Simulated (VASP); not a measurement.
Consider the following.

```
CELL_PARAMETERS angstrom
      0.00000     3.80114     3.80114
      3.80114     0.00000     3.80114
      3.80114     3.80114     0.00000
ATOMIC_POSITIONS crystal
  K  0.25000 0.25000 0.25000
  K  0.75000 0.75000 0.75000
  S  0.00000 0.00000 0.00000
```

The numbers are results of revPBE GGA, VASP's PBE PAW potentials (set 64) (plane waves; VASP), not measurements. Run with 520 eV cut-off, 5×5×5 Γ-centred mesh, Gaussian smearing of 0.050 eV, potentials K_sv S.

Task: Give the energy at these volumes per atom, relative to the lowest: 34.27, 35.36, 36.46, 37.55, 38.64 Å³.

Result: 8.4, 2.2, 0.0, 1.1, 5.0 meV/atom. A third-order Birch-Murnaghan fit gives B0 = 15.9 GPa and B0′ = 4.3.

Measured: a 7.391 Å (computed value off by +2.9 %), as given by Syrotyuk et al., Condensed Matter Physics (2015), arXiv:1510.06546. The calculation is for a static lattice, while the measured a holds thermal and zero-point effects, which are part of the difference.

The compound is K2S in the antifluorite structure. It was relaxed first, which changed the volume by +8 %.
